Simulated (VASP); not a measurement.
# SrHf7HO16 (a cell with a defect) in VASP: further runs, part 2 of 2

VASP 6.6.1.

## (4) Single point, PBE, collinear spin

INCAR

```
SYSTEM = SrHf7HO16
ALGO     = Normal         ! electronic algorithm
EDIFF    = 1E-6           ! SCF threshold, eV
ENCUT    = 520            ! plane-wave cutoff, eV
GGA      = PE             ! functional
GGA_COMPAT= .False.      
ISIF     = 2              ! what is computed and relaxed
ISMEAR   = -1             ! smearing method
ISPIN    = 2              ! spin polarisation
LASPH    = .True.         ! aspherical terms in the spheres
LCHARG   = .False.        ! write CHGCAR
LMAXMIX  = 4              ! l up to which the mixer works
LORBIT   = 11             ! projections on sites
LREAL    = .False.        ! projectors in reciprocal space
LWAVE    = .False.        ! write WAVECAR
MAGMOM   = 0 0 -0.01 -0.01 0 -0.01 0 0 0.1 0.36 0.31 0.16 0.03 0.11 0.02 0.02 0.03 0.02 0.04 0.07 0.28 0.01 0.23 0.27 0 ! initial moments
NBANDS   = 110            ! bands
NELECT   = 176.0        
NELM     = 200            ! most SCF steps
NUPDOWN  = 2.0            ! fixed moment
PREC     = Accurate       ! precision mode
SIGMA    = 0.01           ! smearing width, eV
```

KPOINTS

```
k-points
0
Gamma
  1 1 1
  0 0 0
```

POSCAR

```
SrHf7HO16
1.0
    0.0000000000      5.0697034780      5.1017273329
    5.2943205230      0.0000000000      5.1017273329
    5.2943205230      5.0697034780      0.0000000000
Hf Sr O H
7 1 16 1
Direct
    0.2477502167      0.0043649508      0.0113123966
    0.2866516724      0.4609365994      0.9922222956
    0.7932791193      0.9737676498      0.4809076239
    0.2271431169      0.0243432352      0.4901598071
    0.7310698450      0.5289486270     -0.0160669183
    0.2565167251      0.4965003590      0.4576703082
    0.7701129518      1.0039962680      0.9486138669
    0.7537124780      0.5001850991      0.5153256546
    0.0291638768      0.3175807109      0.0596273075
    0.5337224373      0.8769602048      0.5282247077
    0.3811133617      0.4508807546      0.6799957910
    0.9155965144      0.9527116073      0.1600527671
    0.1540008124      0.3671530536      0.3326555472
    0.6017562569      0.9034384218      0.8258117543
    0.3601398412      0.6498051792      0.0973708159
    0.8752026445      0.1167920854      0.6045675339
    0.1613499852      0.8476325633      0.3856164630
    0.6393239572      0.3432778280      0.9240464377
    0.4158342857      0.0784180178      0.1295508548
    0.9204069737      0.5986457445      0.6537577115
    0.1921000212      0.1640418802      0.7094255512
    0.6986338618      0.6912357500      0.1742999025
    0.0978650959      0.7755111247      0.8435076469
    0.5919148281      0.2983677853      0.3558825134
    0.5401999156      0.7767495189      0.2283307290
```

Potentials or basis: VASP PAW PBE potentials, release 64 (Hf_pv, Sr_sv, O, H).

Run with:

```bash
$ cat potpaw_PBE.64/Hf_pv/POTCAR potpaw_PBE.64/Sr_sv/POTCAR potpaw_PBE.64/O/POTCAR potpaw_PBE.64/H/POTCAR > POTCAR
$ mpirun -np 1 vasp_gam > vasp.out
```

OUTCAR:

```text
SYSTEM = SrHf7HO16
   EDIFF = 1E-6
   ENCUT = 520
   GGA = PE
   ISIF = 2
   ISMEAR = -1
   ISPIN = 2
   LASPH = .True.
   LORBIT = 11
   LREAL = .False.
   NELECT = 176.0
   NELM = 200
   NUPDOWN = 2.0
   PREC = Accurate

 ion  position               nearest neighbor table
   1  0.248  0.004  0.011-  21 2.03  15 2.14   9 2.15  19 2.16  14 2.17  12 2.23  17 2.24   3 3.40
                             2 3.43   6 3.45   4 3.52   5 3.53   7 3.55   7 3.68   6 3.78   5 3.81
   2  0.287  0.461  0.992-  23 2.03  13 2.04  11 2.08  18 2.12  15 2.24  19 2.28   9 2.30   4 3.38
                             1 3.43   5 3.44   6 3.45   7 3.47   8 3.47   5 3.80   4 3.85   8 3.90
   3  0.793  0.974  0.481-  24 2.06  16 2.10  14 2.12  10 2.13  12 2.13  17 2.19  20 2.25   4 3.35
                             1 3.40   5 3.43   6 3.46   7 3.47   8 3.50   5 3.80   8 3.87   4 3.87
   4  0.227  0.024  0.490-  10 2.01  13 2.05  16 2.10  17 2.12  21 2.18  19 2.22  23 2.31   3 3.35
                             7 3.36   2 3.38   6 3.46   8 3.49   1 3.52   1 3.82   8 3.85   2 3.85
   5  0.731  0.529  0.984-  20 2.04  18 2.07   9 2.07  22 2.14  15 2.21  14 2.24  24 2.35   3 3.43
                             2 3.44   8 3.47   6 3.49   7 3.51   1 3.53   3 3.80   2 3.80   1 3.81
   6  0.257  0.497  0.458-  11 2.03  24 2.10  20 2.10  13 2.13  17 2.15  15 2.15  21 2.28   8 3.42
                             2 3.45   1 3.45   4 3.46   3 3.46   5 3.49   1 3.78   8 3.81
   7  0.770  0.004  0.949-  16 2.05  12 2.06  18 2.13  19 2.15  23 2.16  22 2.16  14 2.34  25 2.36
                             8 3.36   4 3.36   2 3.47   3 3.47   5 3.51   1 3.55   1 3.68   8 3.86
   8  0.754  0.500  0.515-  22 2.27  16 2.31  20 2.41  13 2.42  18 2.43  10 2.45  11 2.47  25 2.56
                            24 3.12  12 3.32  21 3.33   7 3.36   6 3.42   2 3.47   5 3.47   4 3.49
   9  0.029  0.318  0.060-   5 2.07   1 2.15   2 2.30   8 3.53
  10  0.534  0.877  0.528-   4 2.01   3 2.13   8 2.45
  11  0.381  0.451  0.680-   6 2.03   2 2.08   8 2.47
  12  0.916  0.953  0.160-   7 2.06   3 2.13   1 2.23   8 3.32
  13  0.154  0.367  0.333-   2 2.04   4 2.05   6 2.13   8 2.42
  14  0.602  0.903  0.826-   3 2.12   1 2.17   5 2.24   7 2.34
[... 350 lines left out ...]
      1     -27.8459      1.00000
      2     -26.3137      1.00000
      3     -26.2589      1.00000
      4     -26.2422      1.00000
      5     -26.2176      1.00000
      6     -26.1843      1.00000
[... 92 lines left out ...]
     99       8.9625      0.00000
    100       9.1159      0.00000
 [bands above 100 left out]

------------------------ aborting loop because EDIFF is reached ----------------------------------------

  FORCE on cell =-STRESS in cart. coord.  units (eV):
  Direction    XX          YY          ZZ          XY          YZ          ZX
  --------------------------------------------------------------------------------------
  -------------------------------------------------------------------------------------
  Total       -0.0011663     10.6921415      9.0576901      1.7942951     -2.8152929     -1.0467932
  in kB       -0.0068230     62.5511432     52.9892791     10.4969815    -16.4700207     -6.1239470
  external PRESSURE =      38.5111998 kB  Pullay stress =       0.0000000 kB

 VOLUME and BASIS-vectors are now :
 -----------------------------------------------------------------------------
  energy-cutoff  :      520.00
  volume of cell :      273.87
      direct lattice vectors                 reciprocal lattice vectors
     0.000000000  5.069703478  5.101727333    -0.094440825  0.098625098  0.098006022
     5.294320523  0.000000000  5.101727333     0.094440825 -0.098625098  0.098006022
     5.294320523  5.069703478  0.000000000     0.094440825  0.098625098 -0.098006022

 POSITION                                       TOTAL-FORCE (eV/Angst)
 -----------------------------------------------------------------------------------
      0.08300      1.31337      1.28622         0.091007     -0.098393      0.354721
      7.69349      6.48351      3.81399        -0.058135      0.056115      0.332217
      7.70152      6.45975      9.01499        -0.006223      0.119853      0.333007
      2.72394      3.63651      1.28301        -0.050312     -0.214027      0.207327
      8.00968      8.69456      6.42827        -0.226884     -0.159435     -0.019055
      5.05169      3.62072      3.84169        -0.095041     -0.084199      0.223744
[... 17 lines left out ...]
      3.46381      4.80505      4.54198        -0.155956      0.054525     -0.090575
      5.32122      3.89622      6.71872         0.071829     -0.098437      0.012054
 -----------------------------------------------------------------------------------
    total drift:                               -0.000961     -0.000123      0.000483

  FREE ENERGIE OF THE ION-ELECTRON SYSTEM (eV)
  ---------------------------------------------------
  free  energy   TOTEN  =      -235.4824645719 eV

  energy  without entropy=     -235.4824644210  energy(sigma->0) =     -235.48246450

 total charge

# of ion       s       p       d       tot
------------------------------------------
    1        0.307   6.600   1.413   8.320
    2        0.312   6.625   1.470   8.407
    3        0.311   6.626   1.433   8.370
    4        0.316   6.640   1.481   8.438
    5        0.310   6.614   1.435   8.358
    6        0.316   6.644   1.466   8.425
[... 17 lines left out ...]
   24        1.565   3.462   0.000   5.027
   25        0.606   0.133   0.000   0.739
--------------------------------------------------
tot         29.833 108.651  10.495 148.978

 magnetization (x)

# of ion       s       p       d       tot
------------------------------------------
    1       -0.001  -0.003  -0.006  -0.010
    2       -0.001   0.001  -0.017  -0.016
    3       -0.002  -0.002  -0.019  -0.023
    4       -0.002  -0.003  -0.017  -0.022
    5       -0.001  -0.001  -0.004  -0.006
    6       -0.002  -0.002  -0.017  -0.021
[... 17 lines left out ...]
   24        0.004   0.224   0.000   0.227
   25       -0.000   0.000   0.000  -0.000
--------------------------------------------------
tot          0.017   1.743  -0.094   1.666
```

OSZICAR:

```text
N       E                     dE             d eps       ncg     rms          rms(c)
DAV:   1     0.176355763288E+04    0.17636E+04   -0.11308E+05   440   0.169E+03
DAV:   2    -0.115018368436E+03   -0.18786E+04   -0.17707E+04   548   0.475E+02
DAV:   3    -0.268644069469E+03   -0.15363E+03   -0.15147E+03   512   0.125E+02
DAV:   4    -0.272712469381E+03   -0.40684E+01   -0.40532E+01   592   0.196E+01
DAV:   5    -0.272833434155E+03   -0.12096E+00   -0.12092E+00   648   0.277E+00    0.147E+02
DAV:   6    -0.235943176737E+03    0.36890E+02   -0.18238E+02   490   0.392E+01    0.121E+02
DAV:   7    -0.235416180444E+03    0.52700E+00   -0.11097E+01   528   0.126E+01    0.640E+01
DAV:   8    -0.235397972339E+03    0.18208E-01   -0.26686E+00   536   0.657E+00    0.102E+01
DAV:   9    -0.235520160001E+03   -0.12219E+00   -0.14603E+00   512   0.438E+00    0.536E+00
DAV:  10    -0.235476521433E+03    0.43639E-01   -0.53090E-01   560   0.278E+00    0.265E+00
DAV:  11    -0.235481620273E+03   -0.50988E-02   -0.12590E-01   576   0.126E+00    0.137E+00
DAV:  12    -0.235481838739E+03   -0.21847E-03   -0.17652E-02   536   0.489E-01    0.436E-01
DAV:  13    -0.235482356297E+03   -0.51756E-03   -0.34213E-03   544   0.177E-01    0.200E-01
DAV:  14    -0.235482382504E+03   -0.26207E-04   -0.14278E-03   536   0.117E-01    0.114E-01
DAV:  15    -0.235482425208E+03   -0.42704E-04   -0.39068E-04   560   0.600E-02    0.668E-02
DAV:  16    -0.235482450166E+03   -0.24958E-04   -0.66471E-05   568   0.354E-02    0.371E-02
DAV:  17    -0.235482463678E+03   -0.13512E-04   -0.38089E-05   512   0.196E-02    0.190E-02
DAV:  18    -0.235482464572E+03   -0.89392E-06   -0.95326E-06   504   0.112E-02
   1 F= -.23548246E+03 E0= -.23548246E+03  d E =-.150862E-06  mag=     2.0000
```

It took 4.7 min on 1 thread of Intel Xeon 8481C, shared host; peak memory 0.54 GiB.

Results:

```yaml
Free_energy: -235.4825 eV
Largest_force: 0.545 eV/Å
Net_moment: 2.00 μB per cell
Site_moments: Hf -0.01, -0.02 (each value once); Sr +0.00; O +0.08, +0.31, +0.26, +0.13, +0.03, +0.10, +0.02, +0.04, +0.06, +0.24, +0.20, +0.23 (each value once); H -0.00 μB
Valence_electrons_inside_the_program's_atomic_spheres: Hf 8.32, 8.41, 8.37, 8.44, 8.36, 8.43, 8.39; Sr 8.21; O 5.04, 5.01, 5.02, 5.05, 5.14, 5.08, 5.10, 5.15, 5.12, 5.11, 5.21, 5.03 (each value once); H 0.74
```

Forces on the atoms (eV/Å):
```
Hf   0.091 -0.098  0.355
Hf  -0.058  0.056  0.332
Hf  -0.006  0.120  0.333
Hf  -0.050 -0.214  0.207
Hf  -0.227 -0.159 -0.019
Hf  -0.095 -0.084  0.224
Hf  -0.049 -0.115  0.455
Sr  -0.046  0.025  0.142
O    0.015 -0.002  0.010
O    0.315 -0.106  0.066
O    0.123 -0.080 -0.525
O    0.032 -0.115 -0.096
O   -0.276  0.305 -0.100
O   -0.027  0.098 -0.199
O    0.087 -0.124 -0.084
O   -0.046  0.140 -0.379
O    0.008  0.032 -0.103
O    0.071  0.214 -0.192
O   -0.012 -0.092 -0.094
O    0.311  0.090  0.016
O    0.065  0.230 -0.318
O   -0.154 -0.148  0.053
O    0.012  0.073 -0.006
O   -0.156  0.055 -0.091
H    0.072 -0.098  0.012
```

Caveat: the k points lie up to 1.06 Å⁻¹ apart, too coarse for converged energies, forces and pressures; the cell carries a net charge on a neutralising background, which shifts energy and pressure; the cell is charged against a uniform background, so pressure and absolute levels hang on convention; spin-orbit coupling is left out, which moves the levels of the heavy elements; the total moment is fixed, so each spin has its own Fermi level and the state may be an excited one.

## (5) Single point, PBE

INCAR

```
PREC = Accurate ; ENCUT = 520
EDIFF = 1E-6 ; ISMEAR = -1
SIGMA = 0.01 ; LREAL = False
LASPH = True ; NELM = 120
ALGO = Normal ; ISIF = 2
LWAVE = False ; LCHARG = False
GGA = PE ; NELECT = 178.0
NBANDS = 106 ; GGA_COMPAT = False
```

KPOINTS

```
Automatic mesh
0
Gamma
  1 1 1
```

POSCAR

```
SrHf7HO16
1.0
    0.0000000000      5.0697034780      5.1017273329
    5.2943205230      0.0000000000      5.1017273329
    5.2943205230      5.0697034780      0.0000000000
Hf Sr O H
7 1 16 1
Direct
    0.2431706916      0.0123195409      0.0081628419
    0.2846491803      0.4651355935      0.9867110564
    0.7854943691      0.9744771493      0.4797227573
    0.2335169654      0.0192628074      0.4980756823
    0.7281324389      0.5301447740     -0.0160919505
    0.2620856135      0.4888072663      0.4666077132
    0.7721624913      1.0054121940      0.9461982755
    0.7597924081      0.4954941895      0.5114449429
    0.0232367830      0.3228445352      0.0658924417
    0.5355533266      0.8593227979      0.5293189861
    0.3875703289      0.4252207915      0.6924904914
    0.9187070696      0.9494601069      0.1612209410
    0.1597849973      0.3655709295      0.3320320627
    0.5990776548      0.9060704130      0.8277521026
    0.3599162914      0.6532578548      0.0970390738
    0.8739857186      0.1143453085      0.6036972095
    0.1640133502      0.8445223249      0.3885512769
    0.6410057640      0.3455202188      0.9177318815
    0.4145912854      0.0809475461      0.1303089033
    0.9182214548      0.5990347217      0.6540412810
    0.1760047999      0.1661512320      0.7175431077
    0.6936111457      0.6935380340      0.1755926192
    0.0906085645      0.7741877006      0.8464965913
    0.5926013381      0.2917429042      0.3417709268
    0.5377515014      0.7879179577      0.2255522928
```

Run with:

```bash
$ cat potpaw_PBE.64/Hf_pv/POTCAR potpaw_PBE.64/Sr_sv/POTCAR potpaw_PBE.64/O/POTCAR potpaw_PBE.64/H/POTCAR > POTCAR
$ mpirun -np 1 vasp_gam > vasp.out
```

Wall time 3 min (1 thread of Intel Xeon 8481C, shared host); peak memory 0.41 GiB.

The run converged. Its results:

```
Free energy   : -228.8847 eV
Largest force : 0.544 eV/Å
```

Forces in eV/Å, atoms in the order of the input:
```
Hf   0.059  0.057  0.324
Hf   0.060  0.026  0.225
Hf  -0.050  0.026  0.405
Hf  -0.248 -0.155  0.286
Hf  -0.082 -0.110  0.072
Hf  -0.189 -0.199  0.302
Hf  -0.083  0.007  0.308
Sr  -0.048 -0.049  0.225
O    0.052  0.000  0.017
O    0.378 -0.188  0.016
O    0.144 -0.058 -0.521
O    0.073 -0.049 -0.221
O   -0.198  0.338  0.034
O    0.034  0.132 -0.170
O    0.060 -0.047 -0.089
O   -0.060  0.159 -0.396
O   -0.044 -0.003 -0.132
O    0.089  0.173 -0.236
O    0.057 -0.193 -0.172
O    0.246  0.103  0.036
O   -0.076  0.178 -0.262
O   -0.209 -0.084 -0.018
O   -0.022  0.047 -0.025
O   -0.002 -0.018 -0.029
H    0.059 -0.090  0.022
```

Levels at points of the mesh, in eV from the Fermi level:
```csv
k point,band 87,band 88,band 89,band 90,band 91,band 92
"(0.00, 0.00, 0.00)",-0.52,-0.39,-0.36,4.28,4.49,4.56
```

Caveat: the k points lie up to 1.06 Å⁻¹ apart, too coarse for converged energies, forces and pressures; the cell carries a net charge on a neutralising background, which shifts energy and pressure; the cell is charged against a uniform background, so pressure and absolute levels hang on convention; spin-orbit coupling is left out, which moves the levels of the heavy elements.
